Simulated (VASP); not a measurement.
# Band gap of BiPbIO2 at several levels of theory, part 2 of 3

How does the band gap of BiPbIO2 depend on the functional? The starting structure is a computed structure from the Materials Project. Cell and atoms stay as given. Meshes and data sets differ where the inputs say so.

VASP 6.6.1.

Results so far: LDA 1.662 eV; PBE 1.764 eV; r2SCAN 2.122 eV.

## Step 5: Bands with TB-mBJ

Level of this step: TB-mBJ; plane waves and PAW (Bi_d, Pb_d, I, O) (VASP).

TB-mBJ is a local potential fitted to gaps: it costs far less than a hybrid but gives no energy. Its energies, forces and stress mean nothing.

INCAR

```
SYSTEM = BiPbIO2
PREC = Accurate
ENCUT = 460
EDIFF = 1E-06
NELM = 150
ISMEAR = 0
SIGMA = 0.03
LREAL = .FALSE.
ALGO = Normal
METAGGA = MBJ
LASPH = .TRUE.
NBANDS = 39
LORBIT = 11
LWAVE = .FALSE.
LCHARG = .FALSE.
KPAR = 4
```

POSCAR

```
BiPbIO2
1.0
   -2.0367310000      2.0367310000      6.9416400000
    2.0367310000     -2.0367310000      6.9416400000
    2.0367310000      2.0367310000     -6.9416400000
Bi Pb I O
1 1 1 2
Direct
    0.3342220000      0.3342220000      0.0000000000
    0.6595680000      0.6595680000      0.0000000000
    0.9933470000      0.9933470000      0.0000000000
    0.2564310000      0.7564310000      0.5000000000
    0.7564310000      0.2564310000      0.5000000000
```

KPOINTS

```
Automatic mesh
0
Gamma
8 8 8
0 0 0
```

KPOINTS_OPT

```
Line mode
8
Line-mode
Reciprocal
  0.00000000   0.00000000   0.00000000 GAMMA
  0.00000000   0.00000000   0.50000000 X

  0.00000000   0.00000000   0.50000000 X
 -0.04304405   0.04304405   0.50000000 Y

 -0.04304405   0.04304405   0.50000000 Y
 -0.27152203   0.27152203   0.27152203 S

 -0.27152203   0.27152203   0.27152203 S
  0.00000000   0.00000000   0.00000000 GAMMA

  0.00000000   0.00000000   0.00000000 GAMMA
  0.50000000   0.50000000  -0.50000000 Z

  0.50000000   0.50000000  -0.50000000 Z
  0.27152203   0.72847797  -0.27152203 S1

  0.27152203   0.72847797  -0.27152203 S1
  0.00000000   0.50000000   0.00000000 N

  0.00000000   0.50000000   0.00000000 N
  0.25000000   0.25000000   0.25000000 P

  0.25000000   0.25000000   0.25000000 P
  0.50000000   0.50000000  -0.04304405 Y1

  0.50000000   0.50000000  -0.04304405 Y1
  0.50000000   0.50000000  -0.50000000 Z

  0.00000000   0.00000000   0.50000000 X
  0.25000000   0.25000000   0.25000000 P
```

PAW data sets: Bi_d, Pb_d, I and O (PBE family, release 64).

The run is started by

```
mpirun -np 4 vasp_std
```

The program printed:

```text
[banner, memory and clock lines left out]
running    4 mpi-ranks, on    1 nodes
[...]
[... a notice as in an earlier step ...]

 LDA part: xc-table for (None), standard interpolation
 POSCAR, INCAR and KPOINTS ok, starting setup
[...]
entering main loop
       N       E                     dE             d eps       ncg     rms          rms(c)
DAV:   1     0.323068634358E+04    0.32307E+04   -0.20580E+04  4602   0.122E+03
DAV:   2     0.275516566150E+04   -0.47552E+03   -0.44001E+03  4710   0.377E+02
DAV:   3     0.268964239863E+04   -0.65523E+02   -0.63066E+02  5676   0.150E+02
DAV:   4     0.268648079631E+04   -0.31616E+01   -0.31458E+01  5543   0.349E+01
[...]
DAV:  68     0.269390641105E+04    0.56655E-04   -0.23358E-09  2385   0.483E-04    0.547E-04
DAV:  69     0.269390641310E+04    0.20576E-05   -0.17803E-09  2385   0.312E-04    0.483E-04
DAV:  70     0.269390641392E+04    0.81171E-06   -0.90672E-10  2385   0.195E-04
   1 F= 0.26939064E+04 E0= 0.26939064E+04  d E =-.247411E-11
 Start KPOINTS_OPT (optional k-point list driver)
k-point batch [1-59\88]
       N       E                     dE             ncg
DAV:   1     0.139302114217E+05   -0.40581E+05     4609
DAV:   2    -0.138256987241E+05   -0.27756E+05     4664
DAV:   3    -0.177086173109E+05   -0.38829E+04     5728
DAV:   4    -0.179002079861E+05   -0.19159E+03     6004
[...]
DAV:   8    -0.179086403552E+05   -0.16777E-03     7085
DAV:   9    -0.179086403628E+05   -0.76070E-05     4763
DAV:  10    -0.179086403636E+05   -0.75863E-06     3549
k-point batch [60-88\88]
       N       E                     dE             ncg
DAV:   1     0.279164488424E+05   -0.33639E+05     2262
DAV:   2     0.143333168159E+05   -0.13583E+05     2350
DAV:   3     0.124934731583E+05   -0.18398E+04     2747
DAV:   4     0.124059050862E+05   -0.87568E+02     3054
[...]
DAV:   8     0.124023157447E+05   -0.97724E-04     3669
DAV:   9     0.124023157407E+05   -0.40145E-05     2374
DAV:  10     0.124023157402E+05   -0.42545E-06     1757
```

Run time: 10 min. Hardware: 4 MPI ranks of Intel Xeon 6975P-C (Granite Rapids), shared host; peak memory 2.3 GiB.

From OUTCAR (step 5):

```text
  Total     -126.2001979   -126.2001979   -124.9574010      0.0000000      0.0000000      0.0000000
  in kB    -1755.4206092  -1755.4206092  -1738.1335426      0.0000000      0.0000000      0.0000000
  external PRESSURE =   -1749.6582537 kB  Pullay stress =       0.0000000 kB

 POSITION                                       TOTAL-FORCE (eV/Angst)
 -----------------------------------------------------------------------------------
      0.00000      0.00000      4.64010        -0.000000     -0.000000      0.191930
      0.00000      0.00000      9.15697         0.000000      0.000000     -0.739369
      0.00000      0.00000     13.79091        -0.000000     -0.000000      0.202428
      2.03673     -0.00000      3.56010         0.000000     -0.000000      0.172506
     -0.00000      2.03673      3.56010        -0.000000      0.000000      0.172506
 -----------------------------------------------------------------------------------
    total drift:                               -0.000222     -0.000222     -1.675203

  FREE ENERGIE OF THE ION-ELECTRON SYSTEM (eV)
  ---------------------------------------------------
  free  energy   TOTEN  =      2693.9064139155 eV

  energy  without entropy=     2693.9064139155  energy(sigma->0) =     2693.90641392

[... 2 parts as in an earlier step ...]

[... 1 further part left out ...]
[key lines of the parts left out:]
E-fermi :   5.1381
```

TB-mBJ gives a least gap of 2.556 eV, and a least direct gap of 2.826 eV. The least gap is +0.895 eV from that of LDA.

## Step 6: Bands with LDA + spin-orbit coupling

Spin-orbit coupling is switched on in this step. This run uses a 6×6×6 mesh.

INCAR

```
SYSTEM = BiPbIO2
PREC = Accurate
ENCUT = 460
EDIFF = 1E-06
NELM = 100
ISMEAR = 0
SIGMA = 0.03
LREAL = .FALSE.
ALGO = Normal
GGA = CA
LNONCOLLINEAR = .TRUE.
MAGMOM = 0 0 0 0 0 0 0 0 0 0 0 0 0 0 0
NBANDS = 60
GGA_COMPAT = .FALSE.
LASPH = .TRUE.
LSORBIT = .TRUE.
LORBIT = 11
LWAVE = .FALSE.
LCHARG = .FALSE.
KPAR = 4
```

POSCAR is that of step 5.

KPOINTS

```
Automatic mesh
0
Gamma
6 6 6
0 0 0
```

KPOINTS_OPT is that of step 5.

PAW data sets: Bi_d, Pb_d, I and O (LDA family, release 64).

The run is started by

```
mpirun -np 4 vasp_ncl
```

The program printed:

```text
[... set-up lines as in an earlier step ...]
 entering main loop
       N       E                     dE             d eps       ncg     rms          rms(c)
DAV:   1     0.570810829150E+03    0.57081E+03   -0.20894E+04  5760   0.161E+03
DAV:   2     0.680665676024E+02   -0.50274E+03   -0.47834E+03  6032   0.462E+02
DAV:   3    -0.255111586111E+02   -0.93578E+02   -0.89120E+02  7156   0.218E+02
DAV:   4    -0.326214207121E+02   -0.71103E+01   -0.69727E+01  7208   0.618E+01
[...]
DAV:  14    -0.287647244353E+02    0.82199E-05   -0.40579E-05  8872   0.888E-02    0.953E-03
DAV:  15    -0.287647245662E+02   -0.13095E-06   -0.18848E-05  6632   0.321E-02    0.353E-03
DAV:  16    -0.287647245244E+02    0.41809E-07   -0.90411E-07  4544   0.859E-03
   1 F= -.28764725E+02 E0= -.28764725E+02  d E =-.139595E-21  mag=    -0.0000     0.0000     0.0000
 Start KPOINTS_OPT (optional k-point list driver)
k-point batch [1-48\88]
       N       E                     dE             ncg
DAV:   1     0.128377233356E+05   -0.26113E+05     5768
DAV:   2    -0.106224408631E+05   -0.23460E+05     5960
DAV:   3    -0.149302009561E+05   -0.43078E+04     7060
DAV:   4    -0.152798896245E+05   -0.34969E+03     7332
[...]
DAV:   9    -0.152954810447E+05   -0.31819E-04     6788
DAV:  10    -0.152954810467E+05   -0.20090E-05     4776
DAV:  11    -0.152954810471E+05   -0.36507E-06     4096
k-point batch [49-88\88]
       N       E                     dE             ncg
DAV:   1     0.155101941994E+05   -0.41153E+05     4800
DAV:   2    -0.393708640777E+04   -0.19447E+05     5000
DAV:   3    -0.742977534265E+04   -0.34927E+04     5840
DAV:   4    -0.770665109948E+04   -0.27688E+03     6164
[...]
DAV:   9    -0.771953796650E+04   -0.25665E-04     5384
DAV:  10    -0.771953796833E+04   -0.18285E-05     4048
DAV:  11    -0.771953796862E+04   -0.29036E-06     3424
```

Wall time 10 min (4 MPI ranks); peak memory 5 GiB.

From OUTCAR (step 6):

```text
  Total       -4.1568899     -4.1568899     -3.3724216      0.0000000      0.0000000     -0.0000000
  in kB      -57.8215434    -57.8215434    -46.9097391      0.0000000      0.0000000     -0.0000000
  external PRESSURE =     -54.1842753 kB  Pullay stress =       0.0000000 kB

 POSITION                                       TOTAL-FORCE (eV/Angst)
 -----------------------------------------------------------------------------------
      0.00000      0.00000      4.64010         0.000000      0.000000     -0.446993
      0.00000      0.00000      9.15697        -0.000000     -0.000000      0.563209
      0.00000      0.00000     13.79091        -0.000000     -0.000000     -0.081390
      2.03673     -0.00000      3.56010        -0.000000     -0.000000     -0.017413
     -0.00000      2.03673      3.56010        -0.000000     -0.000000     -0.017413
 -----------------------------------------------------------------------------------
    total drift:                               -0.000001     -0.000001     -0.000354

  FREE ENERGIE OF THE ION-ELECTRON SYSTEM (eV)
  ---------------------------------------------------
  free  energy   TOTEN  =       -28.7647245244 eV

  energy  without entropy=      -28.7647245244  energy(sigma->0) =      -28.76472452

 magnetization (x)
# of ion       s       p       d       tot
------------------------------------------
    1       -0.000   0.000   0.000  -0.000
    2        0.000   0.000   0.000   0.000
    3        0.000   0.000   0.000   0.000
    4       -0.000   0.000   0.000   0.000
    5        0.000   0.000   0.000   0.000
--------------------------------------------------
tot          0.000   0.000   0.000   0.000

 magnetization (y)
# of ion       s       p       d       tot
------------------------------------------
    1        0.000   0.000   0.000   0.000
    2       -0.000   0.000   0.000  -0.000
    3        0.000  -0.000   0.000  -0.000
    4       -0.000  -0.000   0.000  -0.000
    5        0.000  -0.000   0.000  -0.000
--------------------------------------------------
tot         -0.000  -0.000   0.000  -0.000

 magnetization (z)
# of ion       s       p       d       tot
------------------------------------------
    1        0.000   0.000   0.000   0.000
    2        0.000   0.000   0.000   0.000
    3        0.000   0.000   0.000   0.000
    4        0.000   0.000   0.000   0.000
    5       -0.000  -0.000   0.000  -0.000
--------------------------------------------------
tot          0.000   0.000   0.000   0.000

[... 1 part as in an earlier step ...]

[... 2 further parts left out ...]
[key lines of the parts left out:]
E-fermi :   4.7496
```

LDA + spin-orbit coupling gives a least gap of 1.236 eV, and a least direct gap of 1.336 eV. The least gap is -0.426 eV from that of LDA, on another mesh, which alone can move a gap by some hundredths of an eV.

## Step 7: Bands with r2SCAN + spin-orbit coupling

This run uses a 6×6×6 mesh.

INCAR, as its differences from that of step 6:

```diff
@@ -9,3 +9,4 @@
 ALGO = Normal
-GGA = CA
+METAGGA = R2SCAN
+LASPH = .TRUE.
 LNONCOLLINEAR = .TRUE.
@@ -14,3 +15,2 @@
 GGA_COMPAT = .FALSE.
-LASPH = .TRUE.
 LSORBIT = .TRUE.
```

POSCAR is that of step 6.

KPOINTS is that of step 6.

KPOINTS_OPT is that of step 6.

Potentials, in the order of the species: Bi_d, Pb_d, I and O (PBE family, release 64).

The run is started by

```
mpirun -np 4 vasp_ncl
```

The program printed:

```text
[... set-up lines as in an earlier step ...]
 entering main loop
       N       E                     dE             d eps       ncg     rms          rms(c)
DAV:   1     0.447982801755E+03    0.44798E+03   -0.21375E+04  5760   0.164E+03
DAV:   2    -0.700841206109E+02   -0.51807E+03   -0.49349E+03  6008   0.474E+02
DAV:   3    -0.167183778464E+03   -0.97100E+02   -0.92439E+02  7204   0.225E+02
DAV:   4    -0.174622937669E+03   -0.74392E+01   -0.72993E+01  7252   0.640E+01
[...]
DAV:  14    -0.158263522289E+03   -0.95737E-05   -0.61180E-05  8936   0.557E-02    0.243E-02
DAV:  15    -0.158263529455E+03   -0.71660E-05   -0.15803E-05  6248   0.520E-02    0.128E-02
DAV:  16    -0.158263528490E+03    0.96475E-06   -0.31731E-06  6480   0.128E-02
   1 F= -.15826353E+03 E0= -.15826353E+03  d E =-.599370E-22  mag=    -0.0000     0.0000    -0.0000
 Start KPOINTS_OPT (optional k-point list driver)
k-point batch [1-48\88]
       N       E                     dE             ncg
DAV:   1     0.130385186721E+05   -0.25912E+05     5768
DAV:   2    -0.113852625489E+05   -0.24424E+05     5952
DAV:   3    -0.159151078678E+05   -0.45298E+04     7024
```

It took 31 min on 4 MPI ranks.

The run was stopped at its time limit.

## Step 8: Bands with TB-mBJ + spin-orbit coupling

This run uses a 6×6×6 mesh.

INCAR, as its differences from that of step 7:

```diff
@@ -4,3 +4,3 @@
 EDIFF = 1E-06
-NELM = 100
+NELM = 150
 ISMEAR = 0
@@ -9,3 +9,3 @@
 ALGO = Normal
-METAGGA = R2SCAN
+METAGGA = MBJ
 LASPH = .TRUE.
```

POSCAR is that of step 7.

KPOINTS is that of step 7.

KPOINTS_OPT is that of step 7.

The run is started by

```
mpirun -np 4 vasp_ncl
```

The program printed:

```text
[... set-up lines as in an earlier step ...]
 entering main loop
       N       E                     dE             d eps       ncg     rms          rms(c)
DAV:   1     0.329152267312E+04    0.32915E+04   -0.20913E+04  5760   0.161E+03
DAV:   2     0.278747119450E+04   -0.50405E+03   -0.47946E+03  6024   0.463E+02
DAV:   3     0.269313937966E+04   -0.94332E+02   -0.89961E+02  7240   0.219E+02
DAV:   4     0.268587018655E+04   -0.72692E+01   -0.71234E+01  7192   0.626E+01
[...]
DAV:  35     0.269281217665E+04    0.13070E-03   -0.10414E-08  2932   0.913E-04    0.466E-04
DAV:  36     0.269281212206E+04   -0.54584E-04   -0.28553E-09  2928   0.728E-04    0.382E-04
DAV:  37     0.269281212173E+04   -0.33027E-06   -0.14647E-09  2924   0.389E-04
   1 F= 0.26928121E+04 E0= 0.26928121E+04  d E =-.470829E-21  mag=     0.0000     0.0000    -0.0000
 Start KPOINTS_OPT (optional k-point list driver)
k-point batch [1-48\88]
       N       E                     dE             ncg
DAV:   1     0.140451872097E+05   -0.24905E+05     5768
DAV:   2    -0.982811775430E+04   -0.23873E+05     5928
DAV:   3    -0.143164330413E+05   -0.44883E+04     7056
DAV:   4    -0.146542303951E+05   -0.33780E+03     7236
[...]
DAV:  10    -0.146734978427E+05   -0.16788E-04     5336
DAV:  11    -0.146734978446E+05   -0.19615E-05     4348
DAV:  12    -0.146734978450E+05   -0.39754E-06     3728
k-point batch [49-88\88]
       N       E                     dE             ncg
DAV:   1     0.165267056673E+05   -0.40137E+05     4800
DAV:   2    -0.328774523979E+04   -0.19814E+05     5008
DAV:   3    -0.690107192979E+04   -0.36133E+04     5820
DAV:   4    -0.717233126142E+04   -0.27126E+03     6128
[...]
DAV:  10    -0.718737476176E+04   -0.17749E-04     4600
DAV:  11    -0.718737476396E+04   -0.22016E-05     3632
DAV:  12    -0.718737476432E+04   -0.36290E-06     2928
```

It took 25 min on 4 MPI ranks; peak memory 6.1 GiB; 1.7 h of CPU time.

(Continued in part 3 of 3.)

[Lines on the potential files, build, host, timing and source positions are cut from VASP's logs without a mark.]

[Logs are printed without paths, hosts, clocks, repeated set-up lines and the standing remarks that a program may print on its own settings, such as how far it seeks lower states.]

[Hosts, paths, dates, database ids (printed as entryN), source tags and the programs' standing remarks are cut or masked in the printed files.]
